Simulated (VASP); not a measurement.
# KNiF3 (Pm-3m) in VASP: further runs

The runs below take KNiF3 through single point, with PBEsol.

Program: VASP 6.6.1. These are calculated values, not measurements. Logs are shortened: lines on timing, memory, paths and dates and some standing lists are left out, and cuts for length are marked.

## Step 1: The cell of the first run

It takes space group Pm-3m (No. 221, cubic). Conventional cell: a = 4.040 Å, b = 4.040 Å, c = 4.040 Å, α = 90.00°, β = 90.00°, γ = 90.00°. K (site symmetry m-3m) has 12 F at 2.86 Å and 8 Ni at 3.50 Å within 3.8 Å. Ni (site symmetry m-3m) has 6 F at 2.02 Å within 2.7 Å. F (site symmetry 4/mmm) has 2 Ni at 2.02 Å within 2.7 Å.

## Step 2: Single point, PBEsol, collinear spin, ferromagnetic start (13.19 Å³/atom)

File INCAR:

```
SYSTEM = KNiF3
ALGO = Normal
EDIFF = 1E-6
ENCUT = 520
GGA = PS
ISIF = 2
ISMEAR = 0
ISPIN = 2
LASPH = .TRUE.
LCHARG = .TRUE.
LELF = .TRUE.
LMAXMIX = 4
LORBIT = 11
LREAL = .FALSE.
LVHAR = .TRUE.
LWAVE = .FALSE.
MAGMOM = 0 1.84 0 0 0
NBANDS = 32
NELM = 150
PREC = Accurate
SIGMA = 0.02
```

File KPOINTS:

```
k-points
0
G
  10 10 10
  0 0 0
```

File POSCAR:

```
KNiF3
1.0
    4.0403078362      0.0000000000      0.0000000000
    0.0000000000      4.0403078362      0.0000000000
    0.0000000000      0.0000000000      4.0403078362
K Ni F
1 1 3
Direct
    0.0000000000      0.0000000000      0.0000000000
    0.5000000000      0.5000000000      0.5000000000
    0.5000000000      0.5000000000      0.0000000000
    0.0000000000      0.5000000000      0.5000000000
    0.5000000000      0.0000000000      0.5000000000
```

Potentials or basis: VASP PAW PBE potentials, release 64 (K_sv, Ni, F).

Command:

```console
$ cat potpaw_PBE.64/K_sv/POTCAR potpaw_PBE.64/Ni/POTCAR potpaw_PBE.64/F/POTCAR > POTCAR
$ mpirun -np 1 vasp_std > vasp.out
```

OUTCAR:

```text
SYSTEM = KNiF3
   EDIFF = 1E-6
   ENCUT = 520
   GGA = PS
   ISIF = 2
   ISMEAR = 0
   ISPIN = 2
   LASPH = .TRUE.
   LORBIT = 11
   LREAL = .FALSE.
   NELM = 150
   PREC = Accurate

 ion  position               nearest neighbor table
   1  0.000  0.000  0.000-   3 2.86   4 2.86   5 2.86   4 2.86   5 2.86   3 2.86   4 2.86   4 2.86
                             3 2.86   5 2.86   5 2.86   3 2.86
   2  0.500  0.500  0.500-   3 2.02   4 2.02   5 2.02   3 2.02   5 2.02   4 2.02
   3  0.500  0.500  0.000-   2 2.02   2 2.02   1 2.86   1 2.86   1 2.86   1 2.86
   4  0.000  0.500  0.500-   2 2.02   2 2.02   1 2.86   1 2.86   1 2.86   1 2.86
   5  0.500  0.000  0.500-   2 2.02   2 2.02   1 2.86   1 2.86   1 2.86   1 2.86

  LATTYP: Found a simple cubic cell.
 ALAT       =     4.0403078362

  Lattice vectors:

 A1 = (   4.0403078362,   0.0000000000,   0.0000000000)
 A2 = (   0.0000000000,   4.0403078362,   0.0000000000)
 A3 = (   0.0000000000,   0.0000000000,   4.0403078362)

Analysis of symmetry for initial positions (statically):
=====================================================================
 Subroutine PRICEL returns:
 Original cell was already a primitive cell.

 Routine SETGRP: Setting up the symmetry group for a
 simple cubic supercell.

 Subroutine GETGRP returns: Found 48 space group operations
 (whereof 48 operations were pure point group operations)
 out of a pool of 48 trial point group operations.

The static configuration has the point symmetry O_h .

Analysis of symmetry for dynamics (positions and initial velocities):
=====================================================================
 Subroutine PRICEL returns:
 Original cell was already a primitive cell.

 Routine SETGRP: Setting up the symmetry group for a
 simple cubic supercell.

 Subroutine GETGRP returns: Found 48 space group operations
 (whereof 48 operations were pure point group operations)
 out of a pool of 48 trial point group operations.

The dynamic configuration has the point symmetry O_h .

Analysis of structural, dynamic, and magnetic symmetry:
=====================================================================
 Subroutine PRICEL returns:
 Original cell was already a primitive cell.

 Routine SETGRP: Setting up the symmetry group for a
 simple cubic supercell.

 Subroutine GETGRP returns: Found 48 space group operations
 (whereof 48 operations were pure point group operations)
 out of a pool of 48 trial point group operations.

The overall configuration has the point symmetry O_h .

 Subroutine INISYM returns: Found 48 space group operations
 (whereof 48 operations are pure point group operations),
 and found     1 'primitive' translations

----------------------------------------------------------------------------------------

                                     Primitive cell

  volume of cell :      65.9543

  direct lattice vectors                    reciprocal lattice vectors
     4.040307836  0.000000000  0.000000000     0.247505893  0.000000000  0.000000000
     0.000000000  4.040307836  0.000000000     0.000000000  0.247505893  0.000000000
     0.000000000  0.000000000  4.040307836     0.000000000  0.000000000  0.247505893

  length of vectors
     4.040307836  4.040307836  4.040307836     0.247505893  0.247505893  0.247505893

  position of ions in fractional coordinates (direct lattice)
     0.000000000  0.000000000  0.000000000
     0.500000000  0.500000000  0.500000000
     0.500000000  0.500000000  0.000000000
     0.000000000  0.500000000  0.500000000
     0.500000000  0.000000000  0.500000000

  ion indices of the primitive-cell ions
   primitive index   ion index
                 1           1
                 2           2
                 3           3
                 4           4
                 5           5

----------------------------------------------------------------------------------------

 KPOINTS: k-points

Automatic generation of k-mesh.
 Grid dimensions read from file:
 generate k-points for:   10   10   10

 Generating k-lattice:

  Cartesian coordinates                     Fractional coordinates (reciprocal lattice)
     0.024750589  0.000000000  0.000000000     0.100000000  0.000000000  0.000000000
     0.000000000  0.024750589  0.000000000     0.000000000  0.100000000  0.000000000
     0.000000000  0.000000000  0.024750589     0.000000000  0.000000000  0.100000000

  Length of vectors
     0.024750589  0.024750589  0.024750589

  Shift w.r.t. Gamma in fractional coordinates (k-lattice)
     0.000000000  0.000000000  0.000000000

 Subroutine IBZKPT returns following result:
 ===========================================

 Found     56 irreducible k-points:

 Following reciprocal coordinates:
            Coordinates               Weight
  0.000000  0.000000  0.000000      1.000000
  0.100000  0.000000  0.000000      6.000000
  0.200000  0.000000  0.000000      6.000000
  0.300000  0.000000  0.000000      6.000000
  0.400000  0.000000  0.000000      6.000000
  0.500000  0.000000  0.000000      3.000000
[... 16 lines left out ...]
  0.200000  0.100000  0.100000     24.000000
  0.300000  0.100000  0.100000     24.000000
 [... further k-points ...]
   k-points           NKPTS =     56   k-points in BZ     NKDIM =     56   number of bands    NBANDS=     32
   number of dos      NEDOS =    301   number of ions     NIONS =      5
   total plane-waves  NPLWV =  27000
   dimension x,y,z NGX =    30 NGY =   30 NGZ =   30
   dimension x,y,z NGXF=    60 NGYF=   60 NGZF=   60
   ions per type =               1   1   3
   NGX,Y,Z   is equivalent  to a cutoff of  12.34, 12.34, 12.34 a.u.
   NGXF,Y,Z  is equivalent  to a cutoff of  24.69, 24.69, 24.69 a.u.
 SYSTEM =  KNiF3
   PREC   = accura    normal or accurate (medium, high low for compatibility)
   ISTART =      0    job   : 0-new  1-cont  2-samecut
   ICHARG =      2    charge: 1-file 2-atom 10-const
   ISPIN  =      2    spin polarized calculation?
   LNONCOLLINEAR =      F non collinear calculations
   LSORBIT =      F    spin-orbit coupling
   LASPH  =      T    aspherical Exc in radial PAW
   ENCUT  =  520.0 eV  38.22 Ry    6.18 a.u.   7.51  7.51  7.51*2*pi/ulx,y,z
   NELM   =    150;   NELMIN=  2; NELMDL= -5     # of ELM steps
   EDIFF  = 0.1E-05   stopping-criterion for ELM
   LREAL  =      F    real-space projection
   EDIFFG = 0.1E-04   stopping-criterion for IOM
   NSW    =      0    number of steps for IOM
   IBRION =     -1    ionic relax: 0-MD 1-quasi-New 2-CG
   NFREE  =      0    steps in history (QN), initial steepest desc. (CG)
   ISIF   =      2    stress and relaxation
   ISYM   =      2    0-nonsym 1-usesym 2-fastsym
   POTIM  = 0.5000    time-step for ionic-motion
   TEBEG  =    0.0;   TEEND  =   0.0 temperature during run
   PSTRESS=    0.0 pullay stress
   NELECT =      40.0000    total number of electrons
   NUPDOWN=      -1.0000    fix difference up-down
   EMIN   =  10.00;   EMAX   =-10.00  energy-range for DOS
   EFERMI =   0.00;   METHOD = LEGACY
   ISMEAR =     0;   SIGMA  =   0.02  broadening in eV -4-tet -1-fermi 0-gaus
   EFERMI_NEDOS =   21; number of points for ismear=-14 and -15
   IALGO  =     38    algorithm
   IMIX   =      4    mixing-type and parameters
     AMIX     =   0.40;   BMIX     =  1.00
     AMIX_MAG =   1.60;   BMIX_MAG =  1.00
  volume/ion in A,a.u.               =      13.19        89.02
  Fermi-wavevector in a.u.,A,eV,Ry     =   1.385736  2.618661 26.126766  1.920263
  Thomas-Fermi vector in A             =   2.510118
   LORBIT       =     11    0 simple, 1 ext, 2 COOP (PROOUT), +10 PAW based schemes
   GGA     = PS    functional components
   LHFCALC =     F    Hartree Fock is set to
   AEXX    =    0.0000 exact exchange contribution
   IVDW    =     0    specifies the selected vdW correction
   LEPSILON=     F    determine dielectric tensor
   LRPA    =     F    only Hartree local field effects (RPA)
 spin polarized calculation
 Gauss-broadening in eV      SIGMA  =   0.02
  energy-cutoff  :      520.00
  volume of cell :       65.95
 maximum number of plane-waves:      1806
   NGX = 15   NGY = 15   NGZ = 15

 number of electron      39.9999956 magnetization       1.9999963

 Free energy of the ion-electron system (eV)
  ---------------------------------------------------
  ext. energy  EPLUGINS =         0.00000000
  ---------------------------------------------------
  free energy    TOTEN  =       -23.79443142 eV

  energy without entropy =      -23.79443142  energy(sigma->0) =      -23.79443142

 E-fermi :   1.4693     XC(G=0): -10.1717

 val. band max:        1.2659385813   @ k =   0.5000   0.5000   0.5000
 cond. band min:       1.7193690264   @ k =   0.0000   0.0000   0.0000
 fundamental gap:      0.4534304451
 Fermi energy:         1.4693003483

 spin component 1

 k-point     1 :       0.0000    0.0000    0.0000
  band No.  band energies     occupation
      1     -26.6914      1.00000
      2     -21.4621      1.00000
      3     -20.8644      1.00000
      4     -20.8644      1.00000
      5     -10.2481      1.00000
      6     -10.2481      1.00000
[... 829 lines left out ...]
     31      15.6774      0.00000
     32      16.5711      0.00000

 [... further k-points ...]

 spin component 2

 k-point     1 :       0.0000    0.0000    0.0000
  band No.  band energies     occupation
      1     -26.6914      1.00000
      2     -21.2993      1.00000
      3     -20.6888      1.00000
      4     -20.6888      1.00000
      5     -10.2480      1.00000
      6     -10.2480      1.00000
[... 829 lines left out ...]
     31      15.7824      0.00000
     32      16.7401      0.00000

 [... further k-points ...]
[... 5 lines left out ...]
  --------------------------------------------------------------------------------------
  -------------------------------------------------------------------------------------
  Total       -0.9940973     -0.9940973     -0.9940973      0.0000000      0.0000000     -0.0000000
  in kB      -24.1488305    -24.1488305    -24.1488305      0.0000000      0.0000000     -0.0000000
  external PRESSURE =     -24.1488305 kB  Pullay stress =       0.0000000 kB

 VOLUME and BASIS-vectors are now :
 -----------------------------------------------------------------------------
  energy-cutoff  :      520.00
  volume of cell :       65.95
      direct lattice vectors                 reciprocal lattice vectors
     4.040307836  0.000000000  0.000000000     0.247505893  0.000000000  0.000000000
     0.000000000  4.040307836  0.000000000     0.000000000  0.247505893  0.000000000
     0.000000000  0.000000000  4.040307836     0.000000000  0.000000000  0.247505893

 POSITION                                       TOTAL-FORCE (eV/Angst)
 -----------------------------------------------------------------------------------
      0.00000      0.00000      0.00000         0.000000      0.000000      0.000000
      2.02015      2.02015      2.02015         0.000000      0.000000      0.000000
      2.02015      2.02015      0.00000         0.000000      0.000000      0.000000
      0.00000      2.02015      2.02015         0.000000      0.000000      0.000000
      2.02015      0.00000      2.02015         0.000000      0.000000      0.000000
 -----------------------------------------------------------------------------------
    total drift:                                0.000000      0.000000     -0.000000

  FREE ENERGIE OF THE ION-ELECTRON SYSTEM (eV)
  ---------------------------------------------------
  free  energy   TOTEN  =       -23.7944314189 eV

  energy  without entropy=      -23.7944314189  energy(sigma->0) =      -23.79443142

 total charge

# of ion       s       p       d       tot
------------------------------------------
    1        1.953   5.574   0.024   7.551
    2        0.289   0.370   8.137   8.796
    3        1.729   4.344   0.000   6.073
    4        1.729   4.344   0.000   6.073
    5        1.729   4.344   0.000   6.073
--------------------------------------------------
tot          7.428  18.976   8.161  34.565

 magnetization (x)

# of ion       s       p       d       tot
------------------------------------------
    1       -0.000  -0.000  -0.000  -0.001
    2        0.013   0.014   1.704   1.731
    3        0.006   0.076   0.000   0.082
    4        0.006   0.076   0.000   0.082
    5        0.006   0.076   0.000   0.082
--------------------------------------------------
tot          0.032   0.240   1.704   1.976
```

Wall time 4.1 min (1 thread of Intel Xeon Platinum 8488C (Sapphire Rapids), shared host); peak memory 0.31 GiB.

What came out:

| Property | Result |
| --- | --- |
| Free energy | -23.7944 eV |
| Pressure | -2.4 GPa |
| Band gap on the k mesh | 0.45 eV (least direct gap 0.77 eV) |
| Net moment | 2.00 μB per cell |
| Site moments | K -0.00; Ni +1.73; F +0.08 μB |
| Valence electrons inside the program's atomic spheres | K 7.55; Ni 8.80; F 6.07 |

Levels at points of the mesh, in eV from the valence-band top:
Spin up:
| k point | band 17 | band 18 | band 19 | band 20 | band 21 | band 22 | band 23 | band 24 | band 25 | band 26 |
| --- | --- | --- | --- | --- | --- | --- | --- | --- | --- | --- |
| (0.00, 0.00, 0.00) | -2.55 | -2.55 | -1.98 | -1.98 | -1.98 | 3.55 | 7.54 | 7.54 | 9.27 | 10.01 |
| (0.50, 0.00, 0.00) | -2.55 | -1.97 | -1.28 | -1.28 | -1.28 | 6.47 | 7.19 | 8.50 | 10.03 | 10.03 |
| (0.50, 0.50, 0.00) | -2.04 | -1.29 | -1.29 | -1.10 | 0.00 | 7.58 | 8.98 | 9.33 | 9.33 | 10.39 |
| (0.50, 0.50, 0.50) | -1.06 | -1.06 | -1.06 | 0.00 | 0.00 | 7.51 | 7.51 | 7.51 | 10.31 | 11.07 |
Spin down:
```csv
k point,band 17,band 18,band 19,band 20,band 21,band 22
"(0.00, 0.00, 0.00)",-0.90,-0.90,-0.90,0.45,0.45,3.73
"(0.50, 0.00, 0.00)",-0.88,-0.32,-0.32,0.46,1.28,6.84
"(0.50, 0.50, 0.00)",-0.32,-0.32,-0.08,0.77,2.37,7.83
"(0.50, 0.50, 0.50)",-0.06,-0.06,-0.06,2.37,2.37,7.57
```

Caveat: semilocal functionals underestimate gaps, and a narrow one can read as zero; the PAW data sets were made with another functional, which shifts forces and pressure a little; a cell with one magnetic atom can't hold antiferromagnetic order, which such compounds often take. A k mesh can miss the band edges.

## Step 3: Single point, PBEsol, collinear spin, ferromagnetic start (13.58 Å³/atom)

This run uses another cell than the first one, of 13.58 Å³/atom.

File INCAR:

```
SYSTEM = KNiF3
PREC = Accurate
ENCUT = 520
EDIFF = 1E-6
ISMEAR = 0
SIGMA = 0.02
LREAL = .FALSE.
LASPH = .TRUE.
NELM = 150
ALGO = Normal
ISIF = 2
LWAVE = .FALSE.
LCHARG = .FALSE.
ISPIN = 2
MAGMOM = 0 1.84 0 0 0
LORBIT = 11
LMAXMIX = 4
GGA = PS
NBANDS = 32
```

File KPOINTS:

```
Automatic mesh
0
G
  10 10 10
  0 0 0
```

Edit POSCAR of step 2 so:

```diff
@@ -2,5 +2,5 @@
 1.0
-    4.0403078362      0.0000000000      0.0000000000
-    0.0000000000      4.0403078362      0.0000000000
-    0.0000000000      0.0000000000      4.0403078362
+    4.0791593333      0.0000000000      0.0000000000
+    0.0000000000      4.0791593333      0.0000000000
+    0.0000000000      0.0000000000      4.0791593333
 K Ni F
```

Potentials or basis: VASP PAW PBE potentials, release 64 (K_sv, Ni, F).

Command:

```console
$ cat potpaw_PBE.64/K_sv/POTCAR potpaw_PBE.64/Ni/POTCAR potpaw_PBE.64/F/POTCAR > POTCAR
$ mpirun -np 1 vasp_std > vasp.out
```

Wall time 3.7 min (1 thread of Intel Xeon Platinum 8488C (Sapphire Rapids), shared host); peak memory 0.31 GiB.

Results (log left out):

```yaml
Free_energy: -23.7571 eV
Pressure: -4.4 GPa
Band_gap_on_the_k_mesh: 0.51 eV (least direct gap 0.76 eV)
Net_moment: 2.00 μB per cell
Site_moments: K -0.00; Ni +1.73; F +0.08 μB
Valence_electrons_inside_the_program's_atomic_spheres: K 7.55; Ni 8.75; F 6.07
```

Levels at points of the mesh, in eV from the valence-band top:
Spin up:
| k point | band 17 | band 18 | band 19 | band 20 | band 21 | band 22 | band 23 | band 24 | band 25 | band 26 |
| --- | --- | --- | --- | --- | --- | --- | --- | --- | --- | --- |
| (0.00, 0.00, 0.00) | -2.49 | -2.49 | -1.88 | -1.88 | -1.88 | 3.52 | 7.69 | 7.69 | 9.20 | 10.12 |
| (0.50, 0.00, 0.00) | -2.49 | -1.87 | -1.26 | -1.21 | -1.21 | 6.36 | 7.20 | 8.62 | 10.08 | 10.08 |
| (0.50, 0.50, 0.00) | -2.00 | -1.22 | -1.22 | -1.04 | 0.00 | 7.54 | 9.03 | 9.27 | 9.27 | 10.46 |
| (0.50, 0.50, 0.50) | -1.00 | -1.00 | -1.00 | 0.00 | 0.00 | 7.59 | 7.59 | 7.59 | 10.11 | 11.03 |
Spin down:
| k point | band 15 | band 16 | band 17 | band 18 | band 19 | band 20 | band 21 | band 22 | band 23 | band 24 |
| --- | --- | --- | --- | --- | --- | --- | --- | --- | --- | --- |
| (0.00, 0.00, 0.00) | -2.75 | -2.75 | -0.80 | -0.80 | -0.80 | 0.51 | 0.51 | 3.71 | 7.70 | 7.70 |
| (0.50, 0.00, 0.00) | -2.91 | -2.91 | -0.79 | -0.25 | -0.25 | 0.51 | 1.30 | 6.74 | 7.24 | 8.63 |
| (0.50, 0.50, 0.00) | -3.24 | -2.42 | -0.25 | -0.25 | -0.03 | 0.81 | 2.35 | 7.80 | 9.06 | 9.36 |
| (0.50, 0.50, 0.50) | -2.40 | -2.40 | -0.01 | -0.01 | -0.01 | 2.35 | 2.35 | 7.64 | 7.64 | 7.64 |

Caveat: the cell stands under tension; semilocal functionals underestimate gaps, and a narrow one can read as zero; the PAW data sets were made with another functional, which shifts forces and pressure a little; a cell with one magnetic atom can't hold antiferromagnetic order, which such compounds often take. A k mesh can miss the band edges.
